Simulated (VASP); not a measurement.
A run of VASP 6.6.1 is set up as follows.

File INCAR:

```
SYSTEM = AlAg
  PREC = Accurate
  ENCUT = 520
  EDIFF = 1E-6
  ISMEAR = 1
  SIGMA = 0.3
  LREAL = .FALSE.
  LASPH = .TRUE.
  NELM = 100
  ALGO = Normal
  ISIF = 2
  LWAVE = .FALSE.
  LCHARG = .FALSE.
  GGA = CA
  NBANDS = 14
```

KPOINTS

```
Automatic mesh
0
G
  9 9 5
  0 0 0
```

POSCAR

```
AlAg
1.0
    2.9263870000     -0.0365798375     -0.0365798375
   -1.4948720625      2.5526149125     -0.0133891500
   -0.0553450500     -0.0553450500      4.4276040000
Al Ag
1 1
Direct
    0.0000000000      0.0000000000      0.5000000000
    0.6666666667      0.3333333333      0.0000000000
```

Potentials or basis: VASP PAW LDA potentials, release 64 (Al, Ag).

Run with:

```sh
$ cat potpaw_LDA.64/Al/POTCAR potpaw_LDA.64/Ag/POTCAR > POTCAR
$ mpirun -np 1 vasp_std > vasp.out
```

Estimate the pressure.

-4.6 GPa.

What does it give for the band gap on the k mesh?

None (metal or under the smearing width).

What does it give for the largest force?

0.012 eV/Å.

Stress tensor (GPa, compression positive):
```
-3.36  1.26  0.92
 1.26 -3.17  0.99
 0.92  0.99 -7.12
```

Timing: the LDA single point behind this (2 atoms in its input) took 21 s of wall time on one MPI rank of Intel Xeon 6975P-C (Granite Rapids). The host was shared with other jobs, which can slow a run.
